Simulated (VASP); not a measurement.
# NdSbO4 (I-42m) in VASP: relaxation of cell and atoms with PBE

Aim: the relaxation of cell and atoms of NdSbO4 with PBE.

Program: VASP 6.6.1. These are calculated values, not measurements. Logs are shortened: lines on timing, memory, paths and dates and some standing lists are left out, and cuts for length are marked.

### 1 The cell of the first run

It takes space group I-42m (No. 121, tetragonal). The conventional cell has a = 5.097 Å, b = 5.097 Å, c = 6.956 Å, α = 90.00°, β = 90.00°, γ = 90.00°. Within 2.0 Å of Nd (site symmetry -42m) lie 4 O at 1.50 Å. Within 3.7 Å of Sb (site symmetry -42m) lie 8 O at 2.55 to 2.87 Å and 6 Nd at 3.48 to 3.60 Å. Within 2.0 Å of O (site symmetry m) lie 1 Nd at 1.50 Å.

The cell was generated, and may not be a known phase.

### 2 Relaxation of cell and atoms, PBE

The input, INCAR:

```
SYSTEM = NdSbO4
PREC = Accurate
ENCUT = 600
EDIFF = 1E-7
ISMEAR = 0
SIGMA = 0.15
LREAL = .FALSE.
LASPH = .TRUE.
NELM = 200
ALGO = Normal
ISIF = 3
LWAVE = .FALSE.
LCHARG = .FALSE.
GGA = PE
IBRION = 2
NSW = 36
EDIFFG = -0.08
GGA_COMPAT = .FALSE.
NELMIN = 4
LMAXMIX = 6
```

The input, KPOINTS:

```
regular mesh
0
G
  3 3 3
  0 0 0
```

The input, POSCAR:

```
NdSbO4
1.0
   -2.5484759700      2.5484759700      3.4777694700
    2.5484759700     -2.5484759700      3.4777694700
    2.5484759700      2.5484759700     -3.4777694700
Nd Sb O
1 1 4
Direct
    0.0000000000      0.0000000000      0.0000000000
    0.5000000000      0.5000000000      0.0000000000
    0.7045722600      0.7045722600      0.6626581000
    0.9580858300      0.2954277400      0.0000000000
    0.0419141700      0.0419141700      0.3373419000
    0.2954277400      0.9580858300      0.0000000000
```

Potentials or basis: VASP PAW PBE potentials, release 64 (Nd_3, Sb, O), 4f in core.

The run is started by

```bash
$ cat potpaw_PBE.64/Nd_3/POTCAR potpaw_PBE.64/Sb/POTCAR potpaw_PBE.64/O/POTCAR > POTCAR
$ mpirun -np 1 vasp_std > vasp.out
```

OUTCAR:

```text
SYSTEM = NdSbO4
   PREC = Accurate
   ENCUT = 600
   EDIFF = 1E-7
   ISMEAR = 0
   LREAL = .FALSE.
   LASPH = .TRUE.
   NELM = 200
   ISIF = 3
   GGA = PE
   IBRION = 2
   NSW = 36
   EDIFFG = -0.08
   NELMIN = 4

 ion  position               nearest neighbor table
   1  0.000  0.000  0.000-   5 1.50   3 1.50   4 1.50   6 1.50   2 3.48   2 3.48   2 3.60   2 3.60
                             2 3.60   2 3.60
   2  0.500  0.500  0.000-   4 2.55   6 2.55   5 2.55   3 2.55   3 2.87   6 2.87   4 2.87   5 2.87
                             1 3.48   1 3.48   1 3.60   1 3.60   1 3.60   1 3.60
   3  0.705  0.705  0.663-   1 1.50   2 2.55   2 2.87
   4  0.958  0.295  0.000-   1 1.50   2 2.55   2 2.87
   5  0.042  0.042  0.337-   1 1.50   2 2.55   2 2.87
   6  0.295  0.958  0.000-   1 1.50   2 2.55   2 2.87

  LATTYP: Found a body centered tetragonal cell.
 ALAT       =     5.0969519400
 C/A-ratio  =     1.3646467579

  Lattice vectors:

 A1 = (  -2.5484759700,   2.5484759700,   3.4777694700)
 A2 = (   2.5484759700,  -2.5484759700,   3.4777694700)
 A3 = (   2.5484759700,   2.5484759700,  -3.4777694700)

Analysis of symmetry for initial positions (statically):
=====================================================================
 Subroutine PRICEL returns:
 Original cell was already a primitive cell.

 Routine SETGRP: Setting up the symmetry group for a
 body centered tetragonal supercell.

 Subroutine GETGRP returns: Found  8 space group operations
 (whereof  8 operations were pure point group operations)
 out of a pool of 16 trial point group operations.

The static configuration has the point symmetry D_2d.

Analysis of symmetry for dynamics (positions and initial velocities):
=====================================================================
 Subroutine PRICEL returns:
 Original cell was already a primitive cell.

 Routine SETGRP: Setting up the symmetry group for a
 body centered tetragonal supercell.

 Subroutine GETGRP returns: Found  8 space group operations
 (whereof  8 operations were pure point group operations)
 out of a pool of 16 trial point group operations.

The dynamic configuration has the point symmetry D_2d.

 Subroutine INISYM returns: Found  8 space group operations
 (whereof  8 operations are pure point group operations),
 and found     1 'primitive' translations

----------------------------------------------------------------------------------------

                                     Primitive cell

  volume of cell :      90.3487

  direct lattice vectors                    reciprocal lattice vectors
    -2.548475970  2.548475970  3.477769470     0.000000000  0.196195689  0.143770311
     2.548475970 -2.548475970  3.477769470     0.196195689  0.000000000  0.143770311
     2.548475970  2.548475970 -3.477769470     0.196195689  0.196195689  0.000000000

  length of vectors
     5.008426901  5.008426901  5.008426901     0.243233737  0.243233737  0.277462605

  position of ions in fractional coordinates (direct lattice)
     0.000000000  0.000000000  0.000000000
     0.500000000  0.500000000  0.000000000
     0.704572260  0.704572260  0.662658100
     0.958085830  0.295427740  0.000000000
     0.041914170  0.041914170  0.337341900
     0.295427740  0.958085830  0.000000000

  ion indices of the primitive-cell ions
   primitive index   ion index
                 1           1
                 2           2
                 3           3
                 4           4
                 5           5
                 6           6

----------------------------------------------------------------------------------------

 KPOINTS: regular mesh

Automatic generation of k-mesh.
 Grid dimensions read from file:
 generate k-points for:    3    3    3

 Generating k-lattice:

  Cartesian coordinates                     Fractional coordinates (reciprocal lattice)
     0.000000000  0.065398563  0.047923437     0.333333333 -0.000000000  0.000000000
     0.065398563  0.000000000  0.047923437    -0.000000000  0.333333333  0.000000000
     0.065398563  0.065398563  0.000000000     0.000000000  0.000000000  0.333333333

  Length of vectors
     0.081077912  0.081077912  0.092487535

  Shift w.r.t. Gamma in fractional coordinates (k-lattice)
     0.000000000  0.000000000  0.000000000

 Subroutine IBZKPT returns following result:
 ===========================================

 Found      6 irreducible k-points:

 Following reciprocal coordinates:
            Coordinates               Weight
  0.000000  0.000000  0.000000      1.000000
  0.333333  0.000000 -0.000000      8.000000
  0.333333  0.333333 -0.000000      8.000000
 -0.333333  0.333333  0.000000      4.000000
 -0.333333  0.333333  0.333333      4.000000
 -0.333333 -0.333333  0.333333      2.000000
   k-points           NKPTS =      6   k-points in BZ     NKDIM =      6   number of bands    NBANDS=     24
   number of dos      NEDOS =    301   number of ions     NIONS =      6
   total plane-waves  NPLWV =  64000
   dimension x,y,z NGX =    40 NGY =   40 NGZ =   40
   dimension x,y,z NGXF=    80 NGYF=   80 NGZF=   80
   ions per type =               1   1   4
   NGX,Y,Z   is equivalent  to a cutoff of  13.28, 13.28, 13.28 a.u.
   NGXF,Y,Z  is equivalent  to a cutoff of  26.55, 26.55, 26.55 a.u.
 SYSTEM =  NdSbO4
   PREC   = accura    normal or accurate (medium, high low for compatibility)
   ISTART =      0    job   : 0-new  1-cont  2-samecut
   ICHARG =      2    charge: 1-file 2-atom 10-const
   ISPIN  =      1    spin polarized calculation?
   LNONCOLLINEAR =      F non collinear calculations
   LSORBIT =      F    spin-orbit coupling
   LASPH  =      T    aspherical Exc in radial PAW
   ENCUT  =  600.0 eV  44.10 Ry    6.64 a.u.  10.00 10.00 10.00*2*pi/ulx,y,z
   NELM   =    200;   NELMIN=  4; NELMDL= -5     # of ELM steps
   EDIFF  = 0.1E-06   stopping-criterion for ELM
   LREAL  =      F    real-space projection
   EDIFFG = -.8E-01   stopping-criterion for IOM
   NSW    =     36    number of steps for IOM
   IBRION =      2    ionic relax: 0-MD 1-quasi-New 2-CG
   NFREE  =      1    steps in history (QN), initial steepest desc. (CG)
   ISIF   =      3    stress and relaxation
   ISYM   =      2    0-nonsym 1-usesym 2-fastsym
   POTIM  = 0.5000    time-step for ionic-motion
   TEBEG  =    0.0;   TEEND  =   0.0 temperature during run
   PSTRESS=    0.0 pullay stress
   NELECT =      40.0000    total number of electrons
   NUPDOWN=      -1.0000    fix difference up-down
   EMIN   =  10.00;   EMAX   =-10.00  energy-range for DOS
   EFERMI =   0.00;   METHOD = LEGACY
   ISMEAR =     0;   SIGMA  =   0.15  broadening in eV -4-tet -1-fermi 0-gaus
   EFERMI_NEDOS =   21; number of points for ismear=-14 and -15
   IALGO  =     38    algorithm
   IMIX   =      4    mixing-type and parameters
     AMIX     =   0.40;   BMIX     =  1.00
     AMIX_MAG =   1.60;   BMIX_MAG =  1.00
  volume/ion in A,a.u.               =      15.06       101.62
  Fermi-wavevector in a.u.,A,eV,Ry     =   1.247731  2.357869 21.181985  1.556832
  Thomas-Fermi vector in A             =   2.381850
   LORBIT       =      0    0 simple, 1 ext, 2 COOP (PROOUT), +10 PAW based schemes
   GGA     = PE    functional components
   LHFCALC =     F    Hartree Fock is set to
   AEXX    =    0.0000 exact exchange contribution
   IVDW    =     0    specifies the selected vdW correction
   LEPSILON=     F    determine dielectric tensor
   LRPA    =     F    only Hartree local field effects (RPA)
 conjugate gradient relaxation of ions
 non-spin polarized calculation
 Gauss-broadening in eV      SIGMA  =   0.15
  energy-cutoff  :      600.00
  volume of cell :       90.35
 maximum number of plane-waves:      3036
   NGX = 19   NGY = 19   NGZ = 19

--------------------------------------- Ionic step        1  -------------------------------------------

 number of electron      39.9999999 magnetization

 Free energy of the ion-electron system (eV)
  ---------------------------------------------------
  ext. energy  EPLUGINS =         0.00000000
  ---------------------------------------------------
  free energy    TOTEN  =         4.89592723 eV

  energy without entropy =        4.96474642  energy(sigma->0) =        4.93033682

------------------------ aborting loop because EDIFF is reached ----------------------------------------

  FORCE on cell =-STRESS in cart. coord.  units (eV):
  Direction    XX          YY          ZZ          XY          YZ          ZX
  --------------------------------------------------------------------------------------
  -------------------------------------------------------------------------------------
  Total       99.4130604     99.4130604    101.6286729      0.0000000      0.0000000      0.0000000
  in kB     1762.9181864   1762.9181864   1802.2082325      0.0000000      0.0000000      0.0000000
  external PRESSURE =    1776.0148684 kB  Pullay stress =       0.0000000 kB
[... 101 lines left out ...]
  FREE ENERGIE OF THE ION-ELECTRON SYSTEM (eV)
  ---------------------------------------------------
  free  energy   TOTEN  =       -25.9229168124 eV

  energy  without entropy=      -25.7422304553  energy(sigma->0) =      -25.83257363

 E-fermi :  -1.2454     XC(G=0):  -6.9289

 val. band max:       -1.2637024198   @ k =  -0.3333   0.3333   0.3333
 cond. band min:      -1.2306023027   @ k =   0.3333   0.0000  -0.0000
 fundamental gap:      0.0331001171
 Fermi energy:        -1.2453609605

 k-point     1 :       0.0000    0.0000    0.0000
  band No.  band energies     occupation
      1     -39.8534      2.00000
      2     -20.9252      2.00000
      3     -20.9252      2.00000
      4     -20.4973      2.00000
      5     -16.7148      2.00000
      6     -16.3807      2.00000
[... 151 lines left out ...]
     23      -0.1679      0.00000
     24       1.1190      0.00000

 E-fermi :   2.0566     XC(G=0):  -9.3080

 val. band max:        1.9540583385   @ k =   0.0000   0.0000   0.0000
 cond. band min:       2.1568554158   @ k =  -0.3333   0.3333   0.0000
 fundamental gap:      0.2027970773
 Fermi energy:         2.0566348195

 k-point     1 :       0.0000    0.0000    0.0000
  band No.  band energies     occupation
      1     -35.4542      2.00000
      2     -16.5144      2.00000
      3     -16.5144      2.00000
      4     -16.3341      2.00000
      5     -15.0199      2.00000
      6     -14.1301      2.00000
[... 151 lines left out ...]
     23       4.7100      0.00000
     24       5.9234      0.00000

[... ionic steps 4 to 16 ...]

--------------------------------------- Ionic step       17  -------------------------------------------

 number of electron      40.0000010 magnetization

 E-fermi :   3.2319     XC(G=0):  -9.8507

 val. band max:        2.4884600074   @ k =  -0.3333  -0.3333   0.3333
 cond. band min:       4.1084924363   @ k =   0.0000   0.0000   0.0000
 fundamental gap:      1.6200324290
 Fermi energy:         3.2319168280

 k-point     1 :       0.0000    0.0000    0.0000
  band No.  band energies     occupation
      1     -33.8248      2.00000
      2     -15.4581      2.00000
      3     -15.0686      2.00000
      4     -15.0686      2.00000
      5     -15.0646      2.00000
      6     -13.7450      2.00000
[... 228 lines left out ...]
  energy  without entropy=      -41.0835424869  energy(sigma->0) =      -41.08354249

--------------------------------------- Ionic step       19  -------------------------------------------

 number of electron      40.0000003 magnetization

 Free energy of the ion-electron system (eV)
  ---------------------------------------------------
  ext. energy  EPLUGINS =         0.00000000
  ---------------------------------------------------
  free energy    TOTEN  =       -41.09254980 eV

  energy without entropy =      -41.09254980  energy(sigma->0) =      -41.09254980

 E-fermi :   3.4219     XC(G=0): -10.0139

 val. band max:        2.7156666332   @ k =  -0.3333  -0.3333   0.3333
 cond. band min:       4.7142915292   @ k =   0.0000   0.0000   0.0000
 fundamental gap:      1.9986248960
 Fermi energy:         3.4218566175

 k-point     1 :       0.0000    0.0000    0.0000
  band No.  band energies     occupation
      1     -33.3889      2.00000
      2     -15.4643      2.00000
      3     -14.7192      2.00000
      4     -14.7192      2.00000
      5     -14.7055      2.00000
      6     -13.5402      2.00000
[... 184 lines left out ...]
  FREE ENERGIE OF THE ION-ELECTRON SYSTEM (eV)
  ---------------------------------------------------
  free  energy   TOTEN  =       -41.0925497962 eV

  energy  without entropy=      -41.0925497962  energy(sigma->0) =      -41.09254980

 reached required accuracy - stopping structural energy minimisation
```

Wall time 14 min (1 thread of Intel Xeon 8259CL, shared host); peak memory 0.26 GiB.

What came out:

```
Free energy                           : -41.0925 eV
Relaxed volume                        : 15.28 Å³/atom
Relaxed cell                          : a = 4.970 Å, b = 4.970 Å, c = 4.970 Å, α = 115.53°, β = 115.53°, γ = 97.93°
Space group after relaxing (to 0.1 Å) : I-42m (No. 121)
Pressure after relaxing               : -0.1 GPa
Largest force after relaxing          : 0.067 eV/Å
Band gap on the k mesh                : 2.00 eV (least direct gap 2.45 eV)
```

Forces on the atoms (eV/Å):
```
Nd   0.000  0.000  0.000
Sb   0.000  0.000  0.000
O   -0.016 -0.016  0.063
O    0.016 -0.016 -0.063
O    0.016  0.016  0.063
O   -0.016  0.016 -0.063
```

Final structure:
```cif
data_structure
_symmetry_space_group_name_H-M 'P 1'
_symmetry_Int_Tables_number 1
_cell_length_a 4.9698
_cell_length_b 4.9698
_cell_length_c 4.9698
_cell_angle_alpha 115.532
_cell_angle_beta 115.532
_cell_angle_gamma 97.931
_cell_volume 91.71
loop_
_atom_site_label
_atom_site_type_symbol
_atom_site_fract_x
_atom_site_fract_y
_atom_site_fract_z
_atom_site_occupancy
Nd1 Nd 0.00000 0.00000 0.00000 1
Sb1 Sb 0.50000 0.50000 0.00000 1
O1 O 0.53386 0.53386 0.41165 1
O2 O 0.87779 0.46614 0.00000 1
O3 O 0.12221 0.12221 0.58835 1
O4 O 0.46614 0.87779 0.00000 1
```

Levels at points of the mesh, in eV from the valence-band top:
```tsv
k point	band 17	band 18	band 19	band 20	band 21	band 22	band 23	band 24
(0.00, 0.00, 0.00)	-0.88	-0.66	-0.45	-0.45	2.00	4.91	5.82	6.54
```

Caveat: the k points lie up to 0.51 Å⁻¹ apart in the final cell; spin-orbit coupling is left out, which moves the levels of the heavy elements; the 4f electrons are frozen in the core, so they carry no moment and show no levels; the relaxation stopped at a loose force limit of 0.08 eV/Å, so its end isn't a converged minimum. A k mesh can miss the band edges.
